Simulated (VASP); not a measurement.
# TiAs (P4/mmm) in VASP: further runs, part 2 of 2

VASP 6.6.1. The steps go on from the part before.

**3. Single point, PBE+D3(BJ)**

This run uses another cell than the first one, of 18.42 Å³/atom, 1.016 times its volume.

File INCAR:

```
PREC = Accurate
ENCUT = 520
EDIFF = 1E-6
ISMEAR = 0
SIGMA = 0.1
LREAL = False
LASPH = True
NELM = 100
ALGO = Normal
ISIF = 2
LWAVE = False
LCHARG = False
GGA = PE
IVDW = 12
NBANDS = 16
```

File KPOINTS:

```
regular mesh
0
Gamma
  4 4 4
```

File POSCAR:

```
TiAs
1.0
    3.5649741658      0.0000000000      0.0000000000
    0.0000000000      3.5649741658      0.0000000000
    0.0000000000      0.0000000000      2.8992799808
Ti As
1 1
Direct
    0.0000000000      0.0000000000      0.0000000000
    0.5000000000      0.5000000000      0.0000000000
```

Potentials or basis: VASP PAW PBE potentials, release 64 (Ti_sv, As).

The run is started by

```
$ cat potpaw_PBE.64/Ti_sv/POTCAR potpaw_PBE.64/As/POTCAR > POTCAR
$ mpirun -np 1 vasp_std > vasp.out
```

OUTCAR:

```text
PREC = Accurate
   ENCUT = 520
   EDIFF = 1E-6
   ISMEAR = 0
   LREAL = False
   LASPH = True
   NELM = 100
   ISIF = 2
   GGA = PE
   IVDW = 12
 IVDW          = 12

 ion  position               nearest neighbor table
   1  0.000  0.000  0.000-   2 2.52   2 2.52   2 2.52   2 2.52
   2  0.500  0.500  0.000-   1 2.52   1 2.52   1 2.52   1 2.52

  LATTYP: Found a simple tetragonal cell.
 ALAT       =     3.5649741658
 C/A-ratio  =     0.8132681601

  Lattice vectors:

 A1 = (   3.5649741658,   0.0000000000,   0.0000000000)
 A2 = (   0.0000000000,   3.5649741658,   0.0000000000)
 A3 = (   0.0000000000,   0.0000000000,   2.8992799808)

Analysis of symmetry for initial positions (statically):
=====================================================================
 Subroutine PRICEL returns:
 Original cell was already a primitive cell.

 Routine SETGRP: Setting up the symmetry group for a
 simple tetragonal supercell.

 Subroutine GETGRP returns: Found 16 space group operations
 (whereof 16 operations were pure point group operations)
 out of a pool of 16 trial point group operations.

The static configuration has the point symmetry D_4h.

Analysis of symmetry for dynamics (positions and initial velocities):
=====================================================================
 Subroutine PRICEL returns:
 Original cell was already a primitive cell.

 Routine SETGRP: Setting up the symmetry group for a
 simple tetragonal supercell.

 Subroutine GETGRP returns: Found 16 space group operations
 (whereof 16 operations were pure point group operations)
 out of a pool of 16 trial point group operations.

The dynamic configuration has the point symmetry D_4h.

 Subroutine INISYM returns: Found 16 space group operations
 (whereof 16 operations are pure point group operations),
 and found     1 'primitive' translations

----------------------------------------------------------------------------------------

                                     Primitive cell

  volume of cell :      36.8471

  direct lattice vectors                    reciprocal lattice vectors
     3.564974166  0.000000000  0.000000000     0.280506942  0.000000000  0.000000000
     0.000000000  3.564974166  0.000000000     0.000000000  0.280506942  0.000000000
     0.000000000  0.000000000  2.899279981     0.000000000  0.000000000  0.344913222

  length of vectors
     3.564974166  3.564974166  2.899279981     0.280506942  0.280506942  0.344913222

  position of ions in fractional coordinates (direct lattice)
     0.000000000  0.000000000  0.000000000
     0.500000000  0.500000000  0.000000000

  ion indices of the primitive-cell ions
   primitive index   ion index
                 1           1
                 2           2

----------------------------------------------------------------------------------------

 KPOINTS: regular mesh

Automatic generation of k-mesh.
 Grid dimensions read from file:
 generate k-points for:    4    4    4

 Generating k-lattice:

  Cartesian coordinates                     Fractional coordinates (reciprocal lattice)
     0.070126735  0.000000000  0.000000000     0.250000000  0.000000000  0.000000000
     0.000000000  0.070126735  0.000000000     0.000000000  0.250000000  0.000000000
     0.000000000  0.000000000  0.086228306     0.000000000  0.000000000  0.250000000

  Length of vectors
     0.070126735  0.070126735  0.086228306

  Shift w.r.t. Gamma in fractional coordinates (k-lattice)
     0.000000000  0.000000000  0.000000000

 Subroutine IBZKPT returns following result:
 ===========================================

 Found     18 irreducible k-points:

 Following reciprocal coordinates:
            Coordinates               Weight
  0.000000  0.000000  0.000000      1.000000
  0.250000  0.000000  0.000000      4.000000
  0.500000  0.000000  0.000000      2.000000
  0.250000  0.250000  0.000000      4.000000
  0.500000  0.250000  0.000000      4.000000
  0.500000  0.500000  0.000000      1.000000
[... 10 lines left out ...]
  0.500000  0.250000  0.500000      4.000000
  0.500000  0.500000  0.500000      1.000000
   k-points           NKPTS =     18   k-points in BZ     NKDIM =     18   number of bands    NBANDS=     16
   number of dos      NEDOS =    301   number of ions     NIONS =      2
   total plane-waves  NPLWV =  18816
   dimension x,y,z NGX =    28 NGY =   28 NGZ =   24
   dimension x,y,z NGXF=    56 NGYF=   56 NGZF=   48
   ions per type =               1   1
   NGX,Y,Z   is equivalent  to a cutoff of  13.06, 13.06, 13.76 a.u.
   NGXF,Y,Z  is equivalent  to a cutoff of  26.11, 26.11, 27.52 a.u.
 SYSTEM =  unknown system
   PREC   = accura    normal or accurate (medium, high low for compatibility)
   ISTART =      0    job   : 0-new  1-cont  2-samecut
   ICHARG =      2    charge: 1-file 2-atom 10-const
   ISPIN  =      1    spin polarized calculation?
   LNONCOLLINEAR =      F non collinear calculations
   LSORBIT =      F    spin-orbit coupling
   LASPH  =      T    aspherical Exc in radial PAW
   ENCUT  =  520.0 eV  38.22 Ry    6.18 a.u.   6.63  6.63  5.39*2*pi/ulx,y,z
   NELM   =    100;   NELMIN=  2; NELMDL= -5     # of ELM steps
   EDIFF  = 0.1E-05   stopping-criterion for ELM
   LREAL  =      F    real-space projection
   EDIFFG = 0.1E-04   stopping-criterion for IOM
   NSW    =      0    number of steps for IOM
   IBRION =     -1    ionic relax: 0-MD 1-quasi-New 2-CG
   NFREE  =      0    steps in history (QN), initial steepest desc. (CG)
   ISIF   =      2    stress and relaxation
   ISYM   =      2    0-nonsym 1-usesym 2-fastsym
   POTIM  = 0.5000    time-step for ionic-motion
   TEBEG  =    0.0;   TEEND  =   0.0 temperature during run
   PSTRESS=    0.0 pullay stress
   NELECT =      17.0000    total number of electrons
   NUPDOWN=      -1.0000    fix difference up-down
   EMIN   =  10.00;   EMAX   =-10.00  energy-range for DOS
   EFERMI =   0.00;   METHOD = LEGACY
   ISMEAR =     0;   SIGMA  =   0.10  broadening in eV -4-tet -1-fermi 0-gaus
   EFERMI_NEDOS =   21; number of points for ismear=-14 and -15
   IALGO  =     38    algorithm
   IMIX   =      4    mixing-type and parameters
     AMIX     =   0.40;   BMIX     =  1.00
     AMIX_MAG =   1.60;   BMIX_MAG =  1.00
  volume/ion in A,a.u.               =      18.42       124.33
  Fermi-wavevector in a.u.,A,eV,Ry     =   1.264999  2.390501 21.772346  1.600222
  Thomas-Fermi vector in A             =   2.398275
   LORBIT       =      0    0 simple, 1 ext, 2 COOP (PROOUT), +10 PAW based schemes
   GGA     = PE    functional components
   LHFCALC =     F    Hartree Fock is set to
   AEXX    =    0.0000 exact exchange contribution
   IVDW    =    12    specifies the selected vdW correction
   LEPSILON=     F    determine dielectric tensor
   LRPA    =     F    only Hartree local field effects (RPA)
 non-spin polarized calculation
 Gauss-broadening in eV      SIGMA  =   0.10
  energy-cutoff  :      520.00
  volume of cell :       36.85
 maximum number of plane-waves:      1013
 NGX is ok and might be reduce to    28
   NGX = 13   NGY = 13   NGZ = 11

 number of electron      17.0000007 magnetization

 Free energy of the ion-electron system (eV)
  ---------------------------------------------------
  ext. energy  EPLUGINS =         0.00000000
  ---------------------------------------------------
  free energy    TOTEN  =       -12.92221993 eV

  energy without entropy =      -12.90765082  energy(sigma->0) =      -12.91493537

 E-fermi :   7.4067     XC(G=0): -10.9023

 val. band max:        7.3858026721   @ k =   0.2500   0.0000   0.5000
 cond. band min:       7.4106852409   @ k =   0.2500   0.0000   0.5000
 fundamental gap:      0.0248825689
 Fermi energy:         7.4066671503

 k-point     1 :       0.0000    0.0000    0.0000
  band No.  band energies     occupation
      1     -49.9389      2.00000
      2     -26.2665      2.00000
      3     -26.2665      2.00000
      4     -25.9136      2.00000
      5      -5.7333      2.00000
      6       5.6449      2.00000
[... 8 lines left out ...]
     15      16.0632      0.00000
     16      17.3640      0.00000
[... 305 lines left out ...]
 k-point    18 :       0.5000    0.5000    0.5000
  band No.  band energies     occupation
      1     -49.8904      2.00000
      2     -26.2777      2.00000
      3     -26.2777      2.00000
      4     -26.2561      2.00000
      5      -2.1776      2.00000
      6       3.7356      2.00000
[... 8 lines left out ...]
     15      14.6821      0.00000
     16      14.6821      0.00000

------------------------ aborting loop because EDIFF is reached ----------------------------------------

 Edisp (eV)   -1.05837

 E8    (eV) :    -0.4770

  FORCE on cell =-STRESS in cart. coord.  units (eV):
  Direction    XX          YY          ZZ          XY          YZ          ZX
  --------------------------------------------------------------------------------------
  -------------------------------------------------------------------------------------
  Total       0.05658     0.05658     0.02521     0.00000     0.00000     0.00000
  in kB       2.46027     2.46027     1.09635     0.00000     0.00000     0.00000
  external pressure =        2.01 kB  Pullay stress =        0.00 kB

 VOLUME and BASIS-vectors are now :
 -----------------------------------------------------------------------------
  energy-cutoff  :      520.00
  volume of cell :       36.85
      direct lattice vectors                 reciprocal lattice vectors
     3.564974166  0.000000000  0.000000000     0.280506942  0.000000000  0.000000000
     0.000000000  3.564974166  0.000000000     0.000000000  0.280506942  0.000000000
     0.000000000  0.000000000  2.899279981     0.000000000  0.000000000  0.344913222

 POSITION                                       TOTAL-FORCE (eV/Angst)
 -----------------------------------------------------------------------------------
      0.00000      0.00000      0.00000         0.000000      0.000000      0.000000
      1.78249      1.78249      0.00000         0.000000      0.000000      0.000000
 -----------------------------------------------------------------------------------
    total drift:                               -0.000000     -0.000000     -0.000000

  FREE ENERGIE OF THE ION-ELECTRON SYSTEM (eV)
  ---------------------------------------------------
  free  energy   TOTEN  =       -13.9805863822 eV

  energy  without entropy=      -13.9660172741  energy(sigma->0) =      -13.97330183
```

OSZICAR:

```text
N       E                     dE             d eps       ncg     rms          rms(c)
DAV:   1     0.122537489325E+03    0.12254E+03   -0.77591E+03   576   0.108E+03
DAV:   2    -0.695399515229E+01   -0.12949E+03   -0.12326E+03   616   0.297E+02
DAV:   3    -0.145254213005E+02   -0.75714E+01   -0.74089E+01   832   0.695E+01
DAV:   4    -0.147246181224E+02   -0.19920E+00   -0.19889E+00   696   0.100E+01
DAV:   5    -0.147310596444E+02   -0.64415E-02   -0.64413E-02   784   0.155E+00    0.100E+01
DAV:   6    -0.132824578358E+02    0.14486E+01   -0.84287E+00   672   0.304E+01    0.468E+00
DAV:   7    -0.129426246090E+02    0.33983E+00   -0.13410E+00   672   0.132E+01    0.244E+00
DAV:   8    -0.129413522519E+02    0.12724E-02   -0.23636E-01   704   0.521E+00    0.105E+00
DAV:   9    -0.129220533362E+02    0.19299E-01   -0.70392E-02   704   0.316E+00    0.178E-01
DAV:  10    -0.129224917363E+02   -0.43840E-03   -0.22018E-03   672   0.408E-01    0.120E-01
DAV:  11    -0.129222428417E+02    0.24889E-03   -0.10934E-03   784   0.354E-01    0.378E-02
DAV:  12    -0.129222236297E+02    0.19212E-04   -0.51231E-05   672   0.700E-02    0.121E-02
DAV:  13    -0.129222199634E+02    0.36663E-05   -0.56974E-06   776   0.192E-02    0.245E-03
DAV:  14    -0.129222199253E+02    0.38067E-07   -0.54205E-07   400   0.590E-03
   1 F= -.13980586E+02 E0= -.13973302E+02  d E =-.145691E-01
```

Run time: 7.1 s. Hardware: 1 thread of Intel Xeon 6975P-C (Granite Rapids), shared host; peak memory 0.15 GiB.

Results:

| Item | Value |
| --- | --- |
| Free energy | -13.9806 eV |
| Pressure | 0.2 GPa |
| Band gap on the k mesh | none (metal or under the smearing width) |
| Dispersion energy per atom | -0.529 eV |

Levels at points of the mesh, in eV from the Fermi level:
| k point | band 4 | band 5 | band 6 | band 7 | band 8 | band 9 | band 10 | band 11 | band 12 | band 13 |
| --- | --- | --- | --- | --- | --- | --- | --- | --- | --- | --- |
| (0.00, 0.00, 0.00) | -33.32 | -13.14 | -1.76 | -1.65 | -1.13 | -1.13 | 0.17 | 1.81 | 1.81 | 3.47 |
| (0.50, 0.00, 0.00) | -33.32 | -11.89 | -6.41 | -3.34 | -1.29 | 0.76 | 1.26 | 1.87 | 4.47 | 5.40 |
| (0.50, 0.50, 0.00) | -33.31 | -11.72 | -4.57 | -4.57 | -1.37 | 1.44 | 1.44 | 1.49 | 1.99 | 2.07 |
| (0.00, 0.00, 0.50) | -33.64 | -10.80 | -5.62 | -0.84 | -0.14 | -0.14 | 0.49 | 0.79 | 0.79 | 2.86 |
| (0.50, 0.00, 0.50) | -33.62 | -9.50 | -5.34 | -4.35 | -2.35 | 0.16 | 0.72 | 1.41 | 1.49 | 4.02 |
| (0.50, 0.50, 0.50) | -33.66 | -9.58 | -3.67 | -2.22 | -2.22 | -1.68 | -1.68 | 1.66 | 1.86 | 2.76 |

Caveat: the k mesh is coarse (spacing up to 0.54 Å⁻¹), so the values aren't converged.
